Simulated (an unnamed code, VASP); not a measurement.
# Cross-check of SnS between VASP and the unnamed code

One calculation is typed for both programs; each brings its own data sets. How far apart do they land? Of the first pair: The structure shown is the start of the unnamed-code relaxation below; VASP solves that cell, so the two are compared at the walk's first step.

Main program and level: unnamed code; plane waves, with VASP 6.6.1 beside it; LDA.

## Step 1: Set-up

The cell holds 4 atoms: 2 Sn and 2 S. Cell: a = 4.626 Å, b = 3.923 Å, c = 29.570 Å, α = 90.0°, β = 90.0°, γ = 90.0°. Vacuum lies along c. The height across the vacuum is the one that the program set for its solve, not the one typed.

## Step 2: unnamed code: relaxation, LDA

The unnamed code runs on its default PAW (the set named soft_2) files.

The two programs are compared at the cell with which this relaxation starts, whose forces are those of its first step.

input.yaml reads:

```yaml
crystal:
  lattice:
    - [4.625724, 0.0, 0.0]
    - [0.0, 3.923096, 0.0]
    - [0.0, 0.0, 18.6810398]
  atoms:
    - { symbol: Sn, position: [0.0, 0.0, 0.57721194] }
    - { symbol: Sn, position: [0.5, 0.5, 0.42278806] }
    - { symbol: S, position: [0.13, 0.0, 0.43993285] }
    - { symbol: S, position: [0.63, 0.5, 0.56006715] }
  periodic: [true, true, false]
kpoints:
  mp_grid: { grid: [5, 6, 1] }
scf:
  occupations: { method: fermi_dirac, width: 0.05 }
hamiltonian:
  xc: lda
output:
  forces: true
  stress: true
relax:
  f_tol: 0.02
  max_steps: 50
  cell: {}
```

The run is started by

```
dft run input.yaml --threads 1 --pin off --max-ram 4096MiB --backend cpu --events-out ev --progress --plain --runs-dir out
```

Numbers of over 12 decimals in the logs are rounded to 6 here.

Output:

```text
Warning: crystal.periodic: the lattice vector that does not repeat stood 0.000° off the slab's normal, 18.681 Å along it as the deck builds it. The run solves the slab on a vector along the normal, 29.570 Å long, with every atom where it was (on the deck's vector they left 15.80 Å outside them, and the widest stretch free of ions among them is 2.24 Å). A fractional position that the run reports is one of the run's ce [...]
crystal.periodic: the lattice vector that does not repeat stood 0.000° off the slab's normal, 18.681 Å along it as the deck builds it. The run solves the slab on a vector along the normal, 29.570 Å long, with every atom where it was (on the deck's vector they left 15.80 Å outside them, and the widest stretch free of ions among them is 2.24 Å). A fractional position that the run reports is one of the run's cell, which [...]
Engine: dft, aarch64-unknown-linux-gnu
Pseudopotentials: kind: paw
Pseudopotential: Sn, paw, valence charge 14, recommended cutoff 420 eV (normal), Sn.paw
Pseudopotential: S, paw, valence charge 6, recommended cutoff 420 eV (normal), S.paw
Functional definition: SPW92
  exchange = slater_x
  correlation = pw_c
Crystal: 4 atoms, lattice volume = 536.604 Å³
Basis set: ecut = 420 eV, 10493 PW (Γ)
Bands: 24, of which v1, the nominal top of the filled ones, is band 20 counted from 1 (19 counted from 0)
Symmetry: 4 space group operations
Space group: Pmn21 (ITA 31), of the structure as read, at distance tolerance 8.1e-5 Å
k-points: 12 of 30 (time reversal used)
Non-local potential: Sn, projectors of the file, l = 0: 2, l = 1: 2, l = 2: 2, l = 3: 2
Non-local potential: S, projectors of the file, l = 0: 2, l = 1: 2, l = 2: 2
PAW form: soft (Blöchl's): semilocal exchange-correlation on the pseudo side does not see the compensation charge
PAW frozen core: Sn, regenerated for the run's functional, and the local potential with it (the file was generated under x = pbe(κ = 0.804, μ = 0.219515), c = pbe(β = 0.066725))
PAW frozen core: S, regenerated for the run's functional, and the local potential with it (the file was generated under x = pbe(κ = 0.804, μ = 0.219515), c = pbe(β = 0.066725))
PAW one-centre angular grid: Sn, 590 points (default); XC on 64 Gauss nodes
PAW one-centre angular grid: S, 110 points (default); XC on 64 Gauss nodes
Initial density: superposition of atomic densities (neutral atoms: chi_scale 0, normalization atom), corrected by the library's trained network
Initial wavefunctions: pseudopotential atomic-orbital guess
Functional: x = slater, c = lda
SCF iter   1: F=—  HF=-13499.374287 eV  |F-HF|=—  |Δ(HF+E_count)|=         —  Δρ=3.16e-3  dr2=7.98e-2  ethr=1.77e-3  ⟨swp⟩=11.8  Hψ=2009  notcnv=0
[...]
SCF iter   2: F=—  HF=-13499.528618 eV  |F-HF|=—  |Δ(HF+E_count)|=   3.64e-3  Δρ=7.98e-4  dr2=2.14e-3  ethr=3.54e-5  ⟨swp⟩=2.3  Hψ=423  notcnv=0
SCF iter   3: F=—  HF=-13499.528356 eV  |F-HF|=—  |Δ(HF+E_count)|=   2.62e-4  Δρ=1.92e-4  dr2=2.00e-4  ethr=5.36e-6  ⟨swp⟩=2.8  Hψ=583  notcnv=0
SCF iter   4: F=—  HF=-13499.528332 eV  |F-HF|=—  |Δ(HF+E_count)|=   2.40e-5  Δρ=5.30e-5  dr2=1.82e-5  ethr=5.00e-7  ⟨swp⟩=3.7  Hψ=625  notcnv=0
SCF iter   5: F=—  HF=-13499.528329 eV  |F-HF|=—  |Δ(HF+E_count)|=   2.45e-6  Δρ=1.34e-5  dr2=1.71e-6  ethr=4.55e-8  ⟨swp⟩=3.3  Hψ=629  notcnv=0
SCF iter   6: F=-13499.528329 eV  HF=-13499.528329 eV  |F-HF|=2.36e-7  |Δ(HF+E_count)|=   2.83e-7  Δρ=6.62e-6  dr2=3.42e-7  ethr=1.00e-9  ⟨swp⟩=7.7  Hψ=1454  notcnv=0
SCF 6 converged in 6 iterations: F = -13499.528329 eV  dr2 = 3.42e-7
relax step   6: F+E_penalty+E_count = -13499.52832867 eV  Δ(F+E_penalty+E_count) = -7.511e-3 eV  max|allowed force component| = 8.543e-2 eV/Å  Δτ_max = 0.0677 Å  P = -0.505 N/m  Ω = 484.133 Å³  energy of the carried Pulay correction = +1.887e-3 eV  fix = [c, alpha, beta]  reactions: c +0.000 N/m  (6 SCF iters, dr2 threshold 4.00e-7 eV, accepted)
[...]
relax step   7: F+E_penalty+E_count = -13499.53281155 eV  Δ(F+E_penalty+E_count) = -4.483e-3 eV  max|allowed force component| = 2.202e-2 eV/Å  Δτ_max = 0.0426 Å  P = +0.072 N/m  Ω = 474.969 Å³  energy of the carried Pulay correction = +2.236e-3 eV  fix = [c, alpha, beta]  reactions: c +0.000 N/m  (6 SCF iters, dr2 threshold 4.00e-7 eV, accepted)
[...]
relax step   8: F+E_penalty+E_count = -13499.53388230 eV  Δ(F+E_penalty+E_count) = -1.071e-3 eV  max|allowed force component| = 6.084e-3 eV/Å  Δτ_max = 0.0166 Å  P = +0.012 N/m  Ω = 477.062 Å³  energy of the carried Pulay correction = +2.156e-3 eV  fix = [c, alpha, beta]  reactions: c +0.000 N/m  (6 SCF iters, dr2 threshold 5.22e-8 eV, accepted)
[...]
relax step   9: F+E_penalty+E_count = -13499.53272547 eV  Δ(F+E_penalty+E_count) = +1.157e-3 eV  max|allowed force component| = 6.364e-3 eV/Å  Δτ_max = 0.0000 Å  P = +0.007 N/m  Ω = 477.062 Å³  fix = [c, alpha, beta]  reactions: c +0.000 N/m  stress off target by 3.42e-2 N/m on what of the cell is left free  SCF on the basis re-selected at this cell (its energy is not comparable with the rows above)  (6 SCF iters)
basis re-selected at this cell: Δ(F+E_penalty+E_count) = +1.157e-3 eV, ΔP = -0.005 N/m vs the last step (what re-selecting the basis moved, of the pressure what is left beyond the Pulay correction that the steps carried, after the strain that the cell walked since its last selection, with what the two solves' SCF thresholds leave and, on support functions, any second-order correction that the steps lacked; it is no measure of the basis error at this ecutwfc). The dense FFT grid was sized anew with the basis: this SCF ran on 30×27×200 points, the steps before it on 32×27×200, so part of this shift can come from that change (see relax.cell in the input reference). [rest of the remark cut]
SCF converged after 6 iterations
Free energy (F): -13499.532725 eV
Harris-Foulkes:  -13499.532725 eV  (|F-HF|=1.46e-11)
Internal energy: -13499.532725 eV  (E = F + TS)
E sigma→0 (E₀):  -13499.532725 eV
Entropy (-TS):   -0.000001 eV (-0.000 meV/atom)
Fermi energy:    -4.018112 eV
--- Per-component energies (eV) ---
  E_band       = -710.657352
  E_kinetic    = 588.211507
  E_local      = -53665.881394  (includes V_loc(G=0)·N_el)
  E_nonlocal   = 2.510483
  E_hartree    = 26724.819647
  E_xc         = -951.849716
  E_vxc        = -373.744781  (∫ρ·V_xc dr)
  E_paw        = -9121.383895  (= ΣΔE_a)
  E_vpaw       = -711.392273  (= ΣTr[D̂ρ^β])
  E_aug_tail   = 0.000002  (compensation charges beyond the density's cutoff)
  E_ewald      = 22922.884449
  E_core_change = 1.156192  (= ΣΔE_core)
  E_smearing   = -0.000001  (= −TS)
  E_closure    = 0.000000  (closes the sum)
  Σ components = -13499.532725   (vs F -13499.532725, Δ=0.00e0)
--- Forces (eV/Å), atoms counted from 1 ---
  atom   1  Sn    -0.00102981     0.00000000    -0.00012235
  atom   2  Sn    -0.00102981     0.00000000     0.00012235
  atom   3  S      0.00101846     0.00000000    -0.00636366
  atom   4  S      0.00101846     0.00000000     0.00636366
  max |Σ_I F_I| component: 2.27e-5 eV/Å
--- 2D stress c σ (N/m, compression-positive) ---
        0.034248       0.000000       0.000000
        0.000000      -0.020269       0.000000
        0.000000       0.000000       0.000000
  P = ½ c Tr σ = 0.0070 N/m
--- Relaxed structure (8 steps of the walk, 8 accepted, 1 SCFs on fresh bases) ---
  F+E_penalty+E_count = -13499.53272547 eV   max|allowed force component| = 6.364e-3 eV/Å   (the final SCF, on the basis selected at the relaxed cell)
  cell:  # Å, volume = 477.0620 Å³
    - [4.042583, 0.0, 0.0]
    - [0.0, 3.990896, 0.0]
    - [0.0, 0.0, 29.569597]
  atoms:
    - { symbol: Sn, position: [0.045039, 0, 0.364674] }
    - { symbol: Sn, position: [0.545039, 0.500000, 0.267091] }
    - { symbol: S, position: [0.084961, 0, 0.278922] }
    - { symbol: S, position: [0.584961, 0.500000, 0.352843] }
```

Elapsed: 86 s, on 1 thread of Arm Neoverse V2, shared host; peak memory 0.51 GiB.

Reading the cycles: dr2 is the Hartree energy of the density residual (eV), the measure of convergence; HF is the Harris–Foulkes estimate of the energy, which meets the free energy F at convergence.

## Step 3: VASP: single point, LDA, start cell, pair 1

The same cell, functional (in two slightly different forms), mesh and smearing now go to VASP, with its own data sets.

Lines of VASP's logs that name or quote its potential files are left out.

INCAR reads:

```
SYSTEM = SnS
PREC = Accurate
ENCUT = 400
EDIFF = 1E-06
NELM = 120
ISMEAR = -1
SIGMA = 0.05
LREAL = .FALSE.
ALGO = Normal
GGA = CA
NBANDS = 26
LORBIT = 11
LWAVE = .FALSE.
LCHARG = .FALSE.
ISIF = 2
LDIPOL = .TRUE.
IDIPOL = 3
DIPOL = 0.5 0.5 0.316
LVHAR = .TRUE.
LASPH = .TRUE.
GGA_COMPAT = .FALSE.
EFERMI = MIDGAP
NELMDL = -8
```

POSCAR reads:

```
SnS
1.0
    4.6257240000      0.0000000000      0.0000000000
    0.0000000000      3.9230960000      0.0000000000
    0.0000000000      0.0000000000     29.5695970000
Sn S
2 2
Direct
    0.0000000000      0.0000000000      0.3646623591
    0.5000000000      0.5000000000      0.2671027610
    0.1299999741      0.0000000000      0.2779342241
    0.6299999741      0.5000000000      0.3538308960
```

KPOINTS reads:

```
Automatic mesh
0
Gamma
5 6 1
0 0 0
```

The projector-augmented-wave data sets are Sn_d and S (LDA family, release 64).

The run is started by

```
mpirun -np 1 vasp_std
```

Output:

```text
[banner, memory and clock lines left out]
running    1 mpi-ranks, on    1 nodes
 distrk:  each k-point on    1 cores,    1 groups
 distr:  one band on    1 cores,    1 groups

 POSCAR found type information on POSCAR SnS
 POSCAR found :  2 types and       4 ions
 LDA part: xc-table for (Slater(with rela. corr.)+CA(PZ))
 , standard interpolation
 POSCAR, INCAR and KPOINTS ok, starting setup
 FFT: planning ... GRIDC
 FFT: planning ... GRID_SOFT
 FFT: planning ... GRID
 WAVECAR not read
 entering main loop
       N       E                     dE             d eps       ncg     rms          rms(c)
DAV:   1     0.252254821719E+03    0.25225E+03   -0.15445E+04   832   0.980E+02
DAV:   2     0.134682876405E+02   -0.23879E+03   -0.23582E+03   756   0.249E+02
DAV:   3    -0.192994345481E+02   -0.32768E+02   -0.32634E+02   788   0.105E+02
DAV:   4    -0.203540619751E+02   -0.10546E+01   -0.10504E+01   772   0.232E+01
DAV:   5    -0.203838472155E+02   -0.29785E-01   -0.29754E-01   830   0.382E+00
DAV:   6    -0.203850002121E+02   -0.11530E-02   -0.11530E-02   914   0.701E-01
DAV:   7    -0.203850166945E+02   -0.16482E-04   -0.16482E-04   942   0.818E-02
DAV:   8    -0.203850170697E+02   -0.37525E-06   -0.37525E-06   748   0.127E-02    0.774E+00
DAV:   9    -0.195774659018E+02    0.80755E+00   -0.22876E+00   860   0.801E+00    0.528E+00
DAV:  10    -0.195476514654E+02    0.29814E-01   -0.46143E-01   728   0.281E+00    0.177E+00
DAV:  11    -0.195337146726E+02    0.13937E-01   -0.70794E-02   820   0.151E+00    0.337E-01
DAV:  12    -0.195313812353E+02    0.23334E-02   -0.11526E-02   772   0.567E-01    0.128E-01
DAV:  13    -0.195313667421E+02    0.14493E-04   -0.17397E-03   712   0.228E-01    0.620E-02
DAV:  14    -0.195314435681E+02   -0.76826E-04   -0.38159E-04   780   0.864E-02    0.438E-02
[...]
DAV:  19    -0.195332089425E+02   -0.13409E-03   -0.67808E-06   650   0.899E-03    0.351E-03
DAV:  20    -0.195332979721E+02   -0.89030E-04   -0.55290E-06   586   0.747E-03    0.478E-03
DAV:  21    -0.195333269448E+02   -0.28973E-04   -0.22055E-06   600   0.502E-03    0.132E-03
DAV:  22    -0.195333521287E+02   -0.25184E-04   -0.13133E-06   526   0.395E-03    0.189E-03
DAV:  23    -0.195333679502E+02   -0.15821E-04   -0.82638E-07   540   0.301E-03    0.624E-04
DAV:  24    -0.195333705219E+02   -0.25717E-05   -0.41460E-08   562   0.968E-04    0.314E-04
DAV:  25    -0.195333755123E+02   -0.49904E-05   -0.13057E-07   520   0.129E-03    0.246E-04
DAV:  26    -0.195333763381E+02   -0.82577E-06   -0.14223E-08   506   0.527E-04
   1 F= -.19533376E+02 E0= -.19533376E+02  d E =-.137156E-07
```

[end of part 1 of 2]

[Lines on the potential files, build, host, timing and source positions are cut from VASP's logs without a mark.]

[Logs are printed without paths, hosts, clocks, repeated set-up lines and the standing remarks that a program may print on its own settings, such as how far it seeks lower states.]

[Hosts, paths, dates, database ids (printed as entryN), source tags and the programs' standing remarks are cut or masked in the printed files.]

[VASP runs that did not converge can be left out without a line of their own.]
